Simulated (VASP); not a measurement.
# MoW3Se8 (P-6m2) in VASP: further runs

MoW3Se8 is run at these levels: PBE; tasks: single point.

Program: VASP 6.6.1. These are calculated values, not measurements. Logs are shortened: lines on timing, memory, paths and dates and some standing lists are left out, and cuts for length are marked.

## (1) The cell of the first run

Symmetry: P-6m2, No. 187, hexagonal system. The conventional cell has a = 3.321 Å, b = 3.321 Å, c = 30.445 Å, α = 90.00°, β = 90.00°, γ = 120.00°. Mo (site symmetry -6m2) has 6 Se at 2.54 Å and 6 Mo at 3.32 Å within 3.4 Å. W (site symmetry 3m) has 6 Se at 2.55 Å and 6 W at 3.32 Å within 3.4 Å. Within 3.4 Å of W (site symmetry -6m2) lie 6 Se at 2.55 Å and 6 W at 3.32 Å. Se (site symmetry 3m) has 3 W at 2.55 Å and 7 Se at 3.32 to 3.36 Å within 3.4 Å. Se (site symmetry 3m) has 3 W at 2.55 Å and 7 Se at 3.32 to 3.36 Å within 3.4 Å. Within 3.4 Å of Se (site symmetry 3m) lie 3 W at 2.55 Å and 7 Se at 3.32 to 3.36 Å. Within 3.4 Å of Se (site symmetry 3m) lie 3 Mo at 2.54 Å and 7 Se at 3.32 to 3.34 Å.

## (2) Single point, PBE

The input, INCAR:

```
PREC = Accurate
ENCUT = 500
EDIFF = 1E-6
ISMEAR = 0
SIGMA = 0.1
LREAL = F
LASPH = T
NELM = 120
ALGO = Normal
ISIF = 2
LWAVE = F
LCHARG = T
GGA = PE
LELF = T
LVHAR = T
NBANDS = 64
GGA_COMPAT = F
```

The input, KPOINTS:

```
regular mesh
0
Gamma
  6 6 1
```

The input, POSCAR:

```
MoW3Se8
1.0
    3.3207126136      0.0000000000      0.0000000000
   -1.6603563068      2.8758214820      0.0000000000
    0.0000000000      0.0000000000     30.4447033405
Mo W Se
1 3 8
Direct
    0.3333333333      0.6666666667      0.5000000000
    0.6666666667      0.3333333333      0.2503038460
    0.6666666667      0.3333333333      0.7496961540
    0.3333333333      0.6666666667      0.0000000000
    0.3333333333      0.6666666667      0.3054267948
    0.3333333333      0.6666666667      0.8048187696
    0.6666666667      0.3333333333      0.0551225890
    0.6666666667      0.3333333333      0.5548116467
    0.3333333333      0.6666666667      0.1951812304
    0.3333333333      0.6666666667      0.6945732052
    0.6666666667      0.3333333333      0.9448774110
    0.6666666667      0.3333333333      0.4451883533
```

Potentials or basis: VASP PAW PBE potentials, release 64 (Mo_sv, W_sv, Se).

Started as:

```console
cat potpaw_PBE.64/Mo_sv/POTCAR potpaw_PBE.64/W_sv/POTCAR potpaw_PBE.64/Se/POTCAR > POTCAR
mpirun -np 1 vasp_std > vasp.out
```

OUTCAR:

```text
PREC = Accurate
   ENCUT = 500
   EDIFF = 1E-6
   ISMEAR = 0
   LREAL = F
   LASPH = T
   NELM = 120
   ISIF = 2
   GGA = PE

 ion  position               nearest neighbor table
   1  0.333  0.667  0.500-   8 2.54  12 2.54   8 2.54  12 2.54   8 2.54  12 2.54
   2  0.667  0.333  0.250-   9 2.55   9 2.55   9 2.55   5 2.55   5 2.55   5 2.55
   3  0.667  0.333  0.750-   6 2.55   6 2.55   6 2.55  10 2.55  10 2.55  10 2.55
   4  0.333  0.667  0.000-   7 2.55  11 2.55   7 2.55  11 2.55   7 2.55  11 2.55
   5  0.333  0.667  0.305-   2 2.55   2 2.55   2 2.55
   6  0.333  0.667  0.805-   3 2.55   3 2.55   3 2.55
   7  0.667  0.333  0.055-   4 2.55   4 2.55   4 2.55
   8  0.667  0.333  0.555-   1 2.54   1 2.54   1 2.54
   9  0.333  0.667  0.195-   2 2.55   2 2.55   2 2.55
  10  0.333  0.667  0.695-   3 2.55   3 2.55   3 2.55
  11  0.667  0.333  0.945-   4 2.55   4 2.55   4 2.55
  12  0.667  0.333  0.445-   1 2.54   1 2.54   1 2.54

  LATTYP: Found a hexagonal cell.
 ALAT       =     3.3207126136
 C/A-ratio  =     9.1681234973

  Lattice vectors:

 A1 = (   3.3207126136,   0.0000000000,   0.0000000000)
 A2 = (  -1.6603563068,   2.8758214820,   0.0000000000)
 A3 = (   0.0000000000,   0.0000000000,  30.4447033405)

Analysis of symmetry for initial positions (statically):
=====================================================================
 Subroutine PRICEL returns:
 Original cell was already a primitive cell.

 Routine SETGRP: Setting up the symmetry group for a
 hexagonal supercell.

 Subroutine GETGRP returns: Found 12 space group operations
 (whereof 12 operations were pure point group operations)
 out of a pool of 24 trial point group operations.

The static configuration has the point symmetry D_3h.

Analysis of symmetry for dynamics (positions and initial velocities):
=====================================================================
 Subroutine PRICEL returns:
 Original cell was already a primitive cell.

 Routine SETGRP: Setting up the symmetry group for a
 hexagonal supercell.

 Subroutine GETGRP returns: Found 12 space group operations
 (whereof 12 operations were pure point group operations)
 out of a pool of 24 trial point group operations.

The dynamic configuration has the point symmetry D_3h.

 Subroutine INISYM returns: Found 12 space group operations
 (whereof 12 operations are pure point group operations),
 and found     1 'primitive' translations

----------------------------------------------------------------------------------------

                                     Primitive cell

  volume of cell :     290.7401

  direct lattice vectors                    reciprocal lattice vectors
     3.320712614  0.000000000  0.000000000     0.301140182  0.173863365  0.000000000
    -1.660356307  2.875821482  0.000000000     0.000000000  0.347726730  0.000000000
     0.000000000  0.000000000 30.444703340     0.000000000  0.000000000  0.032846436

  length of vectors
     3.320712614  3.320712614 30.444703340     0.347726730  0.347726730  0.032846436

  position of ions in fractional coordinates (direct lattice)
     0.333333333  0.666666667  0.500000000
     0.666666667  0.333333333  0.250303846
     0.666666667  0.333333333  0.749696154
     0.333333333  0.666666667  0.000000000
     0.333333333  0.666666667  0.305426795
     0.333333333  0.666666667  0.804818770
     0.666666667  0.333333333  0.055122589
     0.666666667  0.333333333  0.554811647
     0.333333333  0.666666667  0.195181230
     0.333333333  0.666666667  0.694573205
     0.666666667  0.333333333  0.944877411
     0.666666667  0.333333333  0.445188353

  ion indices of the primitive-cell ions
   primitive index   ion index
                 1           1
                 2           2
                 3           3
                 4           4
                 5           5
                 6           6
                 7           7
                 8           8
                 9           9
                10          10
                11          11
                12          12

----------------------------------------------------------------------------------------

 KPOINTS: regular mesh

Automatic generation of k-mesh.
 Grid dimensions read from file:
 generate k-points for:    6    6    1

 Generating k-lattice:

  Cartesian coordinates                     Fractional coordinates (reciprocal lattice)
     0.050190030  0.028977228  0.000000000     0.166666667 -0.000000000  0.000000000
     0.000000000  0.057954455  0.000000000     0.000000000  0.166666667  0.000000000
     0.000000000  0.000000000  0.032846436     0.000000000  0.000000000  1.000000000

  Length of vectors
     0.057954455  0.057954455  0.032846436

  Shift w.r.t. Gamma in fractional coordinates (k-lattice)
     0.000000000  0.000000000  0.000000000

 Subroutine IBZKPT returns following result:
 ===========================================

 Found      7 irreducible k-points:

 Following reciprocal coordinates:
            Coordinates               Weight
  0.000000  0.000000  0.000000      1.000000
  0.166667  0.000000  0.000000      6.000000
  0.333333  0.000000  0.000000      6.000000
  0.500000  0.000000  0.000000      3.000000
  0.166667  0.166667  0.000000      6.000000
  0.333333  0.166667  0.000000     12.000000
  0.333333  0.333333  0.000000      2.000000
   k-points           NKPTS =      7   k-points in BZ     NKDIM =      7   number of bands    NBANDS=     64
   number of dos      NEDOS =    301   number of ions     NIONS =     12
   total plane-waves  NPLWV = 129024
   dimension x,y,z NGX =    24 NGY =   24 NGZ =  224
   dimension x,y,z NGXF=    48 NGYF=   48 NGZF=  448
   ions per type =               1   3   8
   NGX,Y,Z   is equivalent  to a cutoff of  12.02, 12.02, 12.23 a.u.
   NGXF,Y,Z  is equivalent  to a cutoff of  24.03, 24.03, 24.46 a.u.
 SYSTEM =  unknown system
   PREC   = accura    normal or accurate (medium, high low for compatibility)
   ISTART =      0    job   : 0-new  1-cont  2-samecut
   ICHARG =      2    charge: 1-file 2-atom 10-const
   ISPIN  =      1    spin polarized calculation?
   LNONCOLLINEAR =      F non collinear calculations
   LSORBIT =      F    spin-orbit coupling
   LASPH  =      T    aspherical Exc in radial PAW
   ENCUT  =  500.0 eV  36.75 Ry    6.06 a.u.   6.05  6.05 55.51*2*pi/ulx,y,z
   NELM   =    120;   NELMIN=  2; NELMDL= -5     # of ELM steps
   EDIFF  = 0.1E-05   stopping-criterion for ELM
   LREAL  =      F    real-space projection
   EDIFFG = 0.1E-04   stopping-criterion for IOM
   NSW    =      0    number of steps for IOM
   IBRION =     -1    ionic relax: 0-MD 1-quasi-New 2-CG
   NFREE  =      0    steps in history (QN), initial steepest desc. (CG)
   ISIF   =      2    stress and relaxation
   ISYM   =      2    0-nonsym 1-usesym 2-fastsym
   POTIM  = 0.5000    time-step for ionic-motion
   TEBEG  =    0.0;   TEEND  =   0.0 temperature during run
   PSTRESS=    0.0 pullay stress
   NELECT =     104.0000    total number of electrons
   NUPDOWN=      -1.0000    fix difference up-down
   EMIN   =  10.00;   EMAX   =-10.00  energy-range for DOS
   EFERMI =   0.00;   METHOD = LEGACY
   ISMEAR =     0;   SIGMA  =   0.10  broadening in eV -4-tet -1-fermi 0-gaus
   EFERMI_NEDOS =   21; number of points for ismear=-14 and -15
   IALGO  =     38    algorithm
   IMIX   =      4    mixing-type and parameters
     AMIX     =   0.40;   BMIX     =  1.00
     AMIX_MAG =   1.60;   BMIX_MAG =  1.00
  volume/ion in A,a.u.               =      24.23       163.50
  Fermi-wavevector in a.u.,A,eV,Ry     =   1.162120  2.196088 18.374978  1.350523
  Thomas-Fermi vector in A             =   2.298685
   LORBIT       =      0    0 simple, 1 ext, 2 COOP (PROOUT), +10 PAW based schemes
   GGA     = PE    functional components
   LHFCALC =     F    Hartree Fock is set to
   AEXX    =    0.0000 exact exchange contribution
   IVDW    =     0    specifies the selected vdW correction
   LEPSILON=     F    determine dielectric tensor
   LRPA    =     F    only Hartree local field effects (RPA)
 non-spin polarized calculation
 Gauss-broadening in eV      SIGMA  =   0.10
  energy-cutoff  :      500.00
  volume of cell :      290.74
 maximum number of plane-waves:      7476
   NGX = 13   NGY = 13   NGZ =111

 number of electron     103.9999995 magnetization

 Free energy of the ion-electron system (eV)
  ---------------------------------------------------
  ext. energy  EPLUGINS =         0.00000000
  ---------------------------------------------------
  free energy    TOTEN  =       -84.86821531 eV

  energy without entropy =      -84.86821531  energy(sigma->0) =      -84.86821531

 E-fermi :   4.7976     XC(G=0):  -9.5104

 val. band max:        4.2289849939   @ k =   0.3333   0.3333   0.0000
 cond. band min:       5.4321883971   @ k =   0.3333   0.3333   0.0000
 fundamental gap:      1.2032034032
 Fermi energy:         4.7975906500

 k-point     1 :       0.0000    0.0000    0.0000
  band No.  band energies     occupation
      1     -69.8676      2.00000
      2     -69.8676      2.00000
      3     -69.8676      2.00000
      4     -56.8541      2.00000
      5     -34.0893      2.00000
      6     -34.0893      2.00000
[... 56 lines left out ...]
     63       7.2776      0.00000
     64       7.2802      0.00000

 k-point     2 :       0.1667    0.0000    0.0000
  band No.  band energies     occupation
      1     -69.8654      2.00000
      2     -69.8654      2.00000
      3     -69.8654      2.00000
      4     -56.8488      2.00000
      5     -34.0794      2.00000
      6     -34.0793      2.00000
[... 56 lines left out ...]
     63       6.8506      0.00000
     64       6.8613      0.00000

 k-point     3 :       0.3333    0.0000    0.0000
  band No.  band energies     occupation
      1     -69.8610      2.00000
      2     -69.8610      2.00000
      3     -69.8609      2.00000
      4     -56.8381      2.00000
      5     -34.1399      2.00000
      6     -34.1399      2.00000
[... 56 lines left out ...]
     63       7.4295      0.00000
     64       7.6112      0.00000

 k-point     4 :       0.5000    0.0000    0.0000
  band No.  band energies     occupation
      1     -69.8588      2.00000
      2     -69.8587      2.00000
      3     -69.8587      2.00000
      4     -56.8328      2.00000
      5     -34.1909      2.00000
      6     -34.1909      2.00000
[... 56 lines left out ...]
     63       7.8616      0.00000
     64       8.0067      0.00000

 k-point     5 :       0.1667    0.1667    0.0000
  band No.  band energies     occupation
      1     -69.8621      2.00000
      2     -69.8621      2.00000
      3     -69.8621      2.00000
      4     -56.8408      2.00000
      5     -34.1045      2.00000
      6     -34.1045      2.00000
[... 56 lines left out ...]
     63       6.8271      0.00000
     64       6.9026      0.00000

 k-point     6 :       0.3333    0.1667    0.0000
  band No.  band energies     occupation
      1     -69.8588      2.00000
      2     -69.8587      2.00000
      3     -69.8587      2.00000
      4     -56.8328      2.00000
      5     -34.1650      2.00000
      6     -34.1650      2.00000
[... 56 lines left out ...]
     63       7.4049      0.00000
     64       7.5011      0.00000

 k-point     7 :       0.3333    0.3333    0.0000
  band No.  band energies     occupation
      1     -69.8577      2.00000
      2     -69.8577      2.00000
      3     -69.8576      2.00000
      4     -56.8302      2.00000
      5     -34.1392      2.00000
      6     -34.1392      2.00000
[... 56 lines left out ...]
     63       7.6441      0.00000
     64       7.6499      0.00000

------------------------ aborting loop because EDIFF is reached ----------------------------------------

  FORCE on cell =-STRESS in cart. coord.  units (eV):
  Direction    XX          YY          ZZ          XY          YZ          ZX
  --------------------------------------------------------------------------------------
  -------------------------------------------------------------------------------------
  Total        0.3769470      0.3769470      0.5732974      0.0000000      0.0000000      0.0000000
  in kB        2.0772364      2.0772364      3.1592614      0.0000000      0.0000000      0.0000000
  external PRESSURE =       2.4379114 kB  Pullay stress =       0.0000000 kB

 VOLUME and BASIS-vectors are now :
 -----------------------------------------------------------------------------
  energy-cutoff  :      500.00
  volume of cell :      290.74
      direct lattice vectors                 reciprocal lattice vectors
     3.320712614  0.000000000  0.000000000     0.301140182  0.173863365  0.000000000
    -1.660356307  2.875821482  0.000000000     0.000000000  0.347726730  0.000000000
     0.000000000  0.000000000 30.444703340     0.000000000  0.000000000  0.032846436

 POSITION                                       TOTAL-FORCE (eV/Angst)
 -----------------------------------------------------------------------------------
     -0.00000      1.91721     15.22235        -0.000000      0.000000     -0.000000
      1.66036      0.95861      7.62043         0.000000      0.000000     -0.000194
      1.66036      0.95861     22.82428         0.000000      0.000000      0.000194
     -0.00000      1.91721      0.00000        -0.000000     -0.000000     -0.000000
     -0.00000      1.91721      9.29863        -0.000000     -0.000000      0.048629
     -0.00000      1.91721     24.50247        -0.000000     -0.000000      0.048443
      1.66036      0.95861      1.67819         0.000000      0.000000      0.048586
      1.66036      0.95861     16.89108        -0.000000     -0.000000      0.038388
     -0.00000      1.91721      5.94223        -0.000000      0.000000     -0.048443
     -0.00000      1.91721     21.14608        -0.000000      0.000000     -0.048629
      1.66036      0.95861     28.76651         0.000000      0.000000     -0.048586
      1.66036      0.95861     13.55363        -0.000000      0.000000     -0.038388
 -----------------------------------------------------------------------------------
    total drift:                                0.000000     -0.000000      0.000000

  FREE ENERGIE OF THE ION-ELECTRON SYSTEM (eV)
  ---------------------------------------------------
  free  energy   TOTEN  =       -84.8682153070 eV

  energy  without entropy=      -84.8682153070  energy(sigma->0) =      -84.86821531
```

Run time: 2.3 min. Hardware: 1 thread of Oxide Virtual Turin-like, shared host; peak memory 0.37 GiB.

Results:

* Free energy: -84.8682 eV
* Pressure: 0.2 GPa
* Largest force: 0.049 eV/Å
* Band gap on the k mesh: 1.20 eV

Forces in eV/Å, atoms in the order of the input:
```
Mo   0.000  0.000  0.000
W    0.000  0.000  0.000
W    0.000  0.000  0.000
W    0.000  0.000  0.000
Se   0.000  0.000  0.049
Se   0.000  0.000  0.048
Se   0.000  0.000  0.049
Se   0.000  0.000  0.038
Se   0.000  0.000 -0.048
Se   0.000  0.000 -0.049
Se   0.000  0.000 -0.049
Se   0.000  0.000 -0.038
```

Stress tensor (GPa, compression positive):
```
0.21 0.00 0.00
0.00 0.21 0.00
0.00 0.00 0.32
```

Caveat: spin-orbit coupling is left out, which moves the levels of the heavy elements; this functional lacks dispersion, which binds layers or chains, so the pressure and a relaxed spacing across them are unreliable.

[end of part 1 of 2]
